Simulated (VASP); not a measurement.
# TiOs (Pm-3m) in VASP: single point with r2SCAN

Aim: the single point of TiOs with r2SCAN.

Everything below comes from runs of VASP 6.6.1. Logs are shortened: lines on timing, memory, paths and dates and some standing lists are left out, and cuts for length are marked.

### 1 The crystal as given

The structure is cubic, space group Pm-3m (No. 221). The conventional cell has a = 3.059 Å, b = 3.059 Å, c = 3.059 Å, α = 90.00°, β = 90.00°, γ = 90.00°. Os (site symmetry m-3m) has 8 Ti at 2.65 Å as nearest neighbours. Around Ti (site symmetry m-3m) lie 8 Os at 2.65 Å.

### 2 Single point, r2SCAN

POSCAR reads:

```
TiOs
1.0
    3.0591220000      0.0000000000      0.0000000000
    0.0000000000      3.0591220000      0.0000000000
    0.0000000000      0.0000000000      3.0591220000
Os Ti
1 1
Direct
    0.0000000000      0.0000000000      0.0000000000
    0.5000000000      0.5000000000      0.5000000000
```

INCAR.step1 reads:

```
SYSTEM = TiOs
PREC = Accurate ; ENCUT = 520
ISMEAR = 1 ; SIGMA = 0.0224
LREAL = .FALSE. ; LASPH = .TRUE.
NELM = 60 ; NBANDS = 17
GGA = PE ; ALGO = Normal
EDIFF = 1E-4 ; LWAVE = .TRUE.
LCHARG = .FALSE.
```

INCAR.step2 reads:

```
SYSTEM = TiOs
PREC = Accurate ; ENCUT = 520
EDIFF = 1E-7 ; ISMEAR = 1
SIGMA = 0.0224 ; LREAL = .FALSE.
LASPH = .TRUE. ; NELM = 60
ALGO = Normal ; ISIF = 2
LWAVE = .FALSE. ; LCHARG = .TRUE.
METAGGA = R2SCAN ; LMIXTAU = .TRUE.
LELF = .TRUE. ; LVHAR = .TRUE.
NBANDS = 17 ; ISTART = 1
```

KPOINTS reads:

```
Automatic mesh
0
G
  8 8 8
  0 0 0
```

Potentials or basis: VASP PAW PBE potentials, release 64 (Os, Ti_sv).

Launch:

```bash
$ cat potpaw_PBE.64/Os/POTCAR potpaw_PBE.64/Ti_sv/POTCAR > POTCAR
$ cp INCAR.step1 INCAR
$ mpirun -np 1 vasp_std > vasp.out
$ cp INCAR.step2 INCAR
$ mpirun -np 1 vasp_std > vasp.out
```

OUTCAR:

```text
SYSTEM = TiOs
   PREC = Accurate
   ENCUT = 520
   EDIFF = 1E-7
   ISMEAR = 1
   LREAL = .FALSE.
   LASPH = .TRUE.
   NELM = 60
   ISIF = 2
   METAGGA = R2SCAN
   ISTART = 1

 ion  position               nearest neighbor table
   1  0.000  0.000  0.000-   2 2.65   2 2.65   2 2.65   2 2.65   2 2.65   2 2.65   2 2.65   2 2.65

   2  0.500  0.500  0.500-   1 2.65   1 2.65   1 2.65   1 2.65   1 2.65   1 2.65   1 2.65   1 2.65

  LATTYP: Found a simple cubic cell.
 ALAT       =     3.0591220000

  Lattice vectors:

 A1 = (   3.0591220000,   0.0000000000,   0.0000000000)
 A2 = (   0.0000000000,   3.0591220000,   0.0000000000)
 A3 = (   0.0000000000,   0.0000000000,   3.0591220000)

Analysis of symmetry for initial positions (statically):
=====================================================================
 Subroutine PRICEL returns:
 Original cell was already a primitive cell.

 Routine SETGRP: Setting up the symmetry group for a
 simple cubic supercell.

 Subroutine GETGRP returns: Found 48 space group operations
 (whereof 48 operations were pure point group operations)
 out of a pool of 48 trial point group operations.

The static configuration has the point symmetry O_h .

Analysis of symmetry for dynamics (positions and initial velocities):
=====================================================================
 Subroutine PRICEL returns:
 Original cell was already a primitive cell.

 Routine SETGRP: Setting up the symmetry group for a
 simple cubic supercell.

 Subroutine GETGRP returns: Found 48 space group operations
 (whereof 48 operations were pure point group operations)
 out of a pool of 48 trial point group operations.

The dynamic configuration has the point symmetry O_h .

 Subroutine INISYM returns: Found 48 space group operations
 (whereof 48 operations are pure point group operations),
 and found     1 'primitive' translations

----------------------------------------------------------------------------------------

                                     Primitive cell

  volume of cell :      28.6280

  direct lattice vectors                    reciprocal lattice vectors
     3.059122000  0.000000000  0.000000000     0.326891180  0.000000000  0.000000000
     0.000000000  3.059122000  0.000000000     0.000000000  0.326891180  0.000000000
     0.000000000  0.000000000  3.059122000     0.000000000  0.000000000  0.326891180

  length of vectors
     3.059122000  3.059122000  3.059122000     0.326891180  0.326891180  0.326891180

  position of ions in fractional coordinates (direct lattice)
     0.000000000  0.000000000  0.000000000
     0.500000000  0.500000000  0.500000000

  ion indices of the primitive-cell ions
   primitive index   ion index
                 1           1
                 2           2

----------------------------------------------------------------------------------------

 KPOINTS: Automatic mesh

Automatic generation of k-mesh.
 Grid dimensions read from file:
 generate k-points for:    8    8    8

 Generating k-lattice:

  Cartesian coordinates                     Fractional coordinates (reciprocal lattice)
     0.040861397  0.000000000  0.000000000     0.125000000  0.000000000  0.000000000
     0.000000000  0.040861397  0.000000000     0.000000000  0.125000000  0.000000000
     0.000000000  0.000000000  0.040861397     0.000000000  0.000000000  0.125000000

  Length of vectors
     0.040861397  0.040861397  0.040861397

  Shift w.r.t. Gamma in fractional coordinates (k-lattice)
     0.000000000  0.000000000  0.000000000

 Subroutine IBZKPT returns following result:
 ===========================================

 Found     35 irreducible k-points:

 Following reciprocal coordinates:
            Coordinates               Weight
  0.000000  0.000000  0.000000      1.000000
  0.125000  0.000000  0.000000      6.000000
  0.250000  0.000000  0.000000      6.000000
  0.375000  0.000000  0.000000      6.000000
  0.500000  0.000000  0.000000      3.000000
  0.125000  0.125000  0.000000     12.000000
[... 16 lines left out ...]
  0.375000  0.375000  0.125000     24.000000
  0.500000  0.375000  0.125000     24.000000
 [... further k-points ...]
   k-points           NKPTS =     35   k-points in BZ     NKDIM =     35   number of bands    NBANDS=     17
   number of dos      NEDOS =    301   number of ions     NIONS =      2
   total plane-waves  NPLWV =  13824
   dimension x,y,z NGX =    24 NGY =   24 NGZ =   24
   dimension x,y,z NGXF=    48 NGYF=   48 NGZF=   48
   ions per type =               1   1
   NGX,Y,Z   is equivalent  to a cutoff of  13.04, 13.04, 13.04 a.u.
   NGXF,Y,Z  is equivalent  to a cutoff of  26.09, 26.09, 26.09 a.u.
 SYSTEM =  TiOs
   PREC   = accura    normal or accurate (medium, high low for compatibility)
   ISTART =      1    job   : 0-new  1-cont  2-samecut
   ICHARG =      0    charge: 1-file 2-atom 10-const
   ISPIN  =      1    spin polarized calculation?
   LNONCOLLINEAR =      F non collinear calculations
   LSORBIT =      F    spin-orbit coupling
   LASPH  =      T    aspherical Exc in radial PAW
   ENCUT  =  520.0 eV  38.22 Ry    6.18 a.u.   5.69  5.69  5.69*2*pi/ulx,y,z
   NELM   =     60;   NELMIN=  2; NELMDL=  0     # of ELM steps
   EDIFF  = 0.1E-06   stopping-criterion for ELM
   LREAL  =      F    real-space projection
   EDIFFG = 0.1E-05   stopping-criterion for IOM
   NSW    =      0    number of steps for IOM
   IBRION =     -1    ionic relax: 0-MD 1-quasi-New 2-CG
   NFREE  =      0    steps in history (QN), initial steepest desc. (CG)
   ISIF   =      2    stress and relaxation
   ISYM   =      2    0-nonsym 1-usesym 2-fastsym
   POTIM  = 0.5000    time-step for ionic-motion
   TEBEG  =    0.0;   TEEND  =   0.0 temperature during run
   PSTRESS=    0.0 pullay stress
   NELECT =      20.0000    total number of electrons
   NUPDOWN=      -1.0000    fix difference up-down
   EMIN   =  10.00;   EMAX   =-10.00  energy-range for DOS
   EFERMI =   0.00;   METHOD = LEGACY
   ISMEAR =     1;   SIGMA  =   0.02  broadening in eV -4-tet -1-fermi 0-gaus
   EFERMI_NEDOS =   21; number of points for ismear=-14 and -15
   IALGO  =     38    algorithm
   IMIX   =      4    mixing-type and parameters
     AMIX     =   0.40;   BMIX     =  1.00
     AMIX_MAG =   1.60;   BMIX_MAG =  1.00
  volume/ion in A,a.u.               =      14.31        96.60
  Fermi-wavevector in a.u.,A,eV,Ry     =   1.452629  2.745071 28.710074  2.110131
  Thomas-Fermi vector in A             =   2.569989
   LORBIT       =      0    0 simple, 1 ext, 2 COOP (PROOUT), +10 PAW based schemes
   METAGGA = R2SCAN    functional components
   LHFCALC =     F    Hartree Fock is set to
   AEXX    =    0.0000 exact exchange contribution
   IVDW    =     0    specifies the selected vdW correction
   LEPSILON=     F    determine dielectric tensor
   LRPA    =     F    only Hartree local field effects (RPA)
 non-spin polarized calculation
 Methfessel and Paxton  Order N= 1 SIGMA  =   0.02
  energy-cutoff  :      520.00
  volume of cell :       28.63
 maximum number of plane-waves:       804
 NGX is ok and might be reduce to    24
   NGX = 11   NGY = 11   NGZ = 11

 number of electron      20.0000007 magnetization

 Free energy of the ion-electron system (eV)
  ---------------------------------------------------
  ext. energy  EPLUGINS =         0.00000000
  ---------------------------------------------------
  free energy    TOTEN  =       -67.60623175 eV

  energy without entropy =      -67.60612344  energy(sigma->0) =      -67.60619565

 E-fermi :   9.7306     XC(G=0): -14.3659

 val. band max:        9.7236009529   @ k =   0.5000   0.3750   0.0000
 cond. band min:       9.8717517679   @ k =   0.5000   0.5000   0.1250
 fundamental gap:      0.1481508149
 Fermi energy:         9.7305795156

 k-point     1 :       0.0000    0.0000    0.0000
  band No.  band energies     occupation
      1     -49.7317      2.00000
      2     -24.8244      2.00000
      3     -24.8244      2.00000
      4     -24.8244      2.00000
      5       0.5195      2.00000
      6       4.0015      2.00000
[... 9 lines left out ...]
     16      19.1296      0.00000
     17      19.1296      0.00000

 k-point     2 :       0.1250    0.0000    0.0000
  band No.  band energies     occupation
      1     -49.7273      2.00000
      2     -24.8654      2.00000
      3     -24.8236      2.00000
      4     -24.8236      2.00000
      5       0.8782      2.00000
      6       4.1757      2.00000
[... 9 lines left out ...]
     16      17.9628      0.00000
     17      20.2526      0.00000

 k-point     3 :       0.2500    0.0000    0.0000
  band No.  band energies     occupation
      1     -49.7167      2.00000
      2     -24.9632      2.00000
      3     -24.8215      2.00000
      4     -24.8215      2.00000
      5       1.8497      2.00000
      6       4.6685      2.00000
[... 9 lines left out ...]
     16      15.7310      0.00000
     17      22.6655      0.00000

 k-point     4 :       0.3750    0.0000    0.0000
  band No.  band energies     occupation
      1     -49.7061      2.00000
      2     -25.0596      2.00000
      3     -24.8195      2.00000
      4     -24.8195      2.00000
      5       3.0643      2.00000
      6       5.3465      2.00000
[... 9 lines left out ...]
     16      14.0220      0.00000
     17      25.3688      0.00000

 k-point     5 :       0.5000    0.0000    0.0000
  band No.  band energies     occupation
      1     -49.7017      2.00000
      2     -25.0992      2.00000
      3     -24.8187      2.00000
      4     -24.8187      2.00000
      5       3.7037      2.00000
      6       5.7516      2.00000
[... 9 lines left out ...]
     16      13.6411      0.00000
     17      26.3688      0.00000

 k-point     6 :       0.1250    0.1250    0.0000
  band No.  band energies     occupation
      1     -49.7232      2.00000
      2     -24.8704      2.00000
      3     -24.8560      2.00000
      4     -24.8222      2.00000
      5       1.2207      2.00000
      6       4.3744      2.00000
[... 9 lines left out ...]
     16      18.5896      0.00000
     17      19.3862      0.00000

 k-point     7 :       0.2500    0.1250    0.0000
  band No.  band energies     occupation
      1     -49.7131      2.00000
      2     -24.9589      2.00000
      3     -24.8569      2.00000
      4     -24.8189      2.00000
      5       2.1365      2.00000
      6       4.8186      2.00000
[... 9 lines left out ...]
     16      16.4515      0.00000
     17      21.1953      0.00000

 k-point     8 :       0.3750    0.1250    0.0000
  band No.  band energies     occupation
      1     -49.7031      2.00000
      2     -25.0514      2.00000
      3     -24.8524      2.00000
      4     -24.8157      2.00000
      5       3.2600      2.00000
      6       5.3685      2.00000
[... 9 lines left out ...]
     16      14.3528      0.00000
     17      23.1847      0.00000
[... 203 lines left out ...]
      1     -49.6960      2.00000
      2     -25.0814      2.00000
      3     -24.8511      2.00000
      4     -24.8428      2.00000
      5       4.1101      2.00000
      6       5.4764      2.00000
[... 9 lines left out ...]
     16      13.7946      0.00000
     17      23.4546      0.00000

 k-point    20 :       0.2500    0.2500    0.1250
  band No.  band energies     occupation
      1     -49.7011      2.00000
      2     -24.9524      2.00000
      3     -24.9305      2.00000
      4     -24.8480      2.00000
      5       3.1847      2.00000
      6       5.2980      2.00000
[... 9 lines left out ...]
     16      17.8948      0.00000
     17      19.6840      0.00000

 k-point    21 :       0.3750    0.2500    0.1250
  band No.  band energies     occupation
      1     -49.6926      2.00000
      2     -25.0274      2.00000
      3     -24.9294      2.00000
      4     -24.8411      2.00000
      5       3.9411      2.00000
      6       5.1724      2.00000
[... 9 lines left out ...]
     16      15.8992      0.00000
     17      20.6133      0.00000

 k-point    22 :       0.5000    0.2500    0.1250
  band No.  band energies     occupation
      1     -49.6891      2.00000
      2     -25.0618      2.00000
      3     -24.9255      2.00000
      4     -24.8380      2.00000
      5       4.3400      2.00000
      6       4.8908      2.00000
[... 9 lines left out ...]
     16      14.2652      0.00000
     17      21.3037      0.00000

 k-point    23 :       0.3750    0.3750    0.1250
  band No.  band energies     occupation
      1     -49.6853      2.00000
      2     -25.0150      2.00000
      3     -25.0042      2.00000
      4     -24.8331      2.00000
      5       4.1170      2.00000
      6       4.6169      2.00000
[... 9 lines left out ...]
     16      15.7891      0.00000
     17      19.2683      0.00000

 k-point    24 :       0.5000    0.3750    0.1250
  band No.  band energies     occupation
      1     -49.6822      2.00000
      2     -25.0423      2.00000
      3     -25.0026      2.00000
      4     -24.8297      2.00000
      5       4.2094      2.00000
      6       4.3185      2.00000
[... 9 lines left out ...]
     16      14.7912      0.00000
     17      19.1357      0.00000

 [... further k-points ...]
[... 5 lines left out ...]
  --------------------------------------------------------------------------------------
  -------------------------------------------------------------------------------------
  Total        1.1757969      1.1757969      1.1757969     -0.0000000      0.0000000     -0.0000000
  in kB       65.8040325     65.8040325     65.8040325     -0.0000000      0.0000000     -0.0000000
  external PRESSURE =      65.8040325 kB  Pullay stress =       0.0000000 kB

 VOLUME and BASIS-vectors are now :
 -----------------------------------------------------------------------------
  energy-cutoff  :      520.00
  volume of cell :       28.63
      direct lattice vectors                 reciprocal lattice vectors
     3.059122000  0.000000000  0.000000000     0.326891180  0.000000000  0.000000000
     0.000000000  3.059122000  0.000000000     0.000000000  0.326891180  0.000000000
     0.000000000  0.000000000  3.059122000     0.000000000  0.000000000  0.326891180

 POSITION                                       TOTAL-FORCE (eV/Angst)
 -----------------------------------------------------------------------------------
      0.00000      0.00000      0.00000         0.000000      0.000000      0.000000
      1.52956      1.52956      1.52956         0.000000      0.000000      0.000000
 -----------------------------------------------------------------------------------
    total drift:                                0.000000      0.000000     -0.000000

  FREE ENERGIE OF THE ION-ELECTRON SYSTEM (eV)
  ---------------------------------------------------
  free  energy   TOTEN  =       -67.6062317519 eV

  energy  without entropy=      -67.6061234406  energy(sigma->0) =      -67.60619565
```

Wall time 1.8 min (1 thread of Intel Xeon 8259CL, shared host); peak memory 0.16 GiB.

Results:

```
Free energy            : -67.6062 eV
Pressure               : 6.6 GPa
Band gap on the k mesh : none (metal or under the smearing width)
```

Caveat: the PAW data sets were made with another functional, which shifts forces and pressure a little.
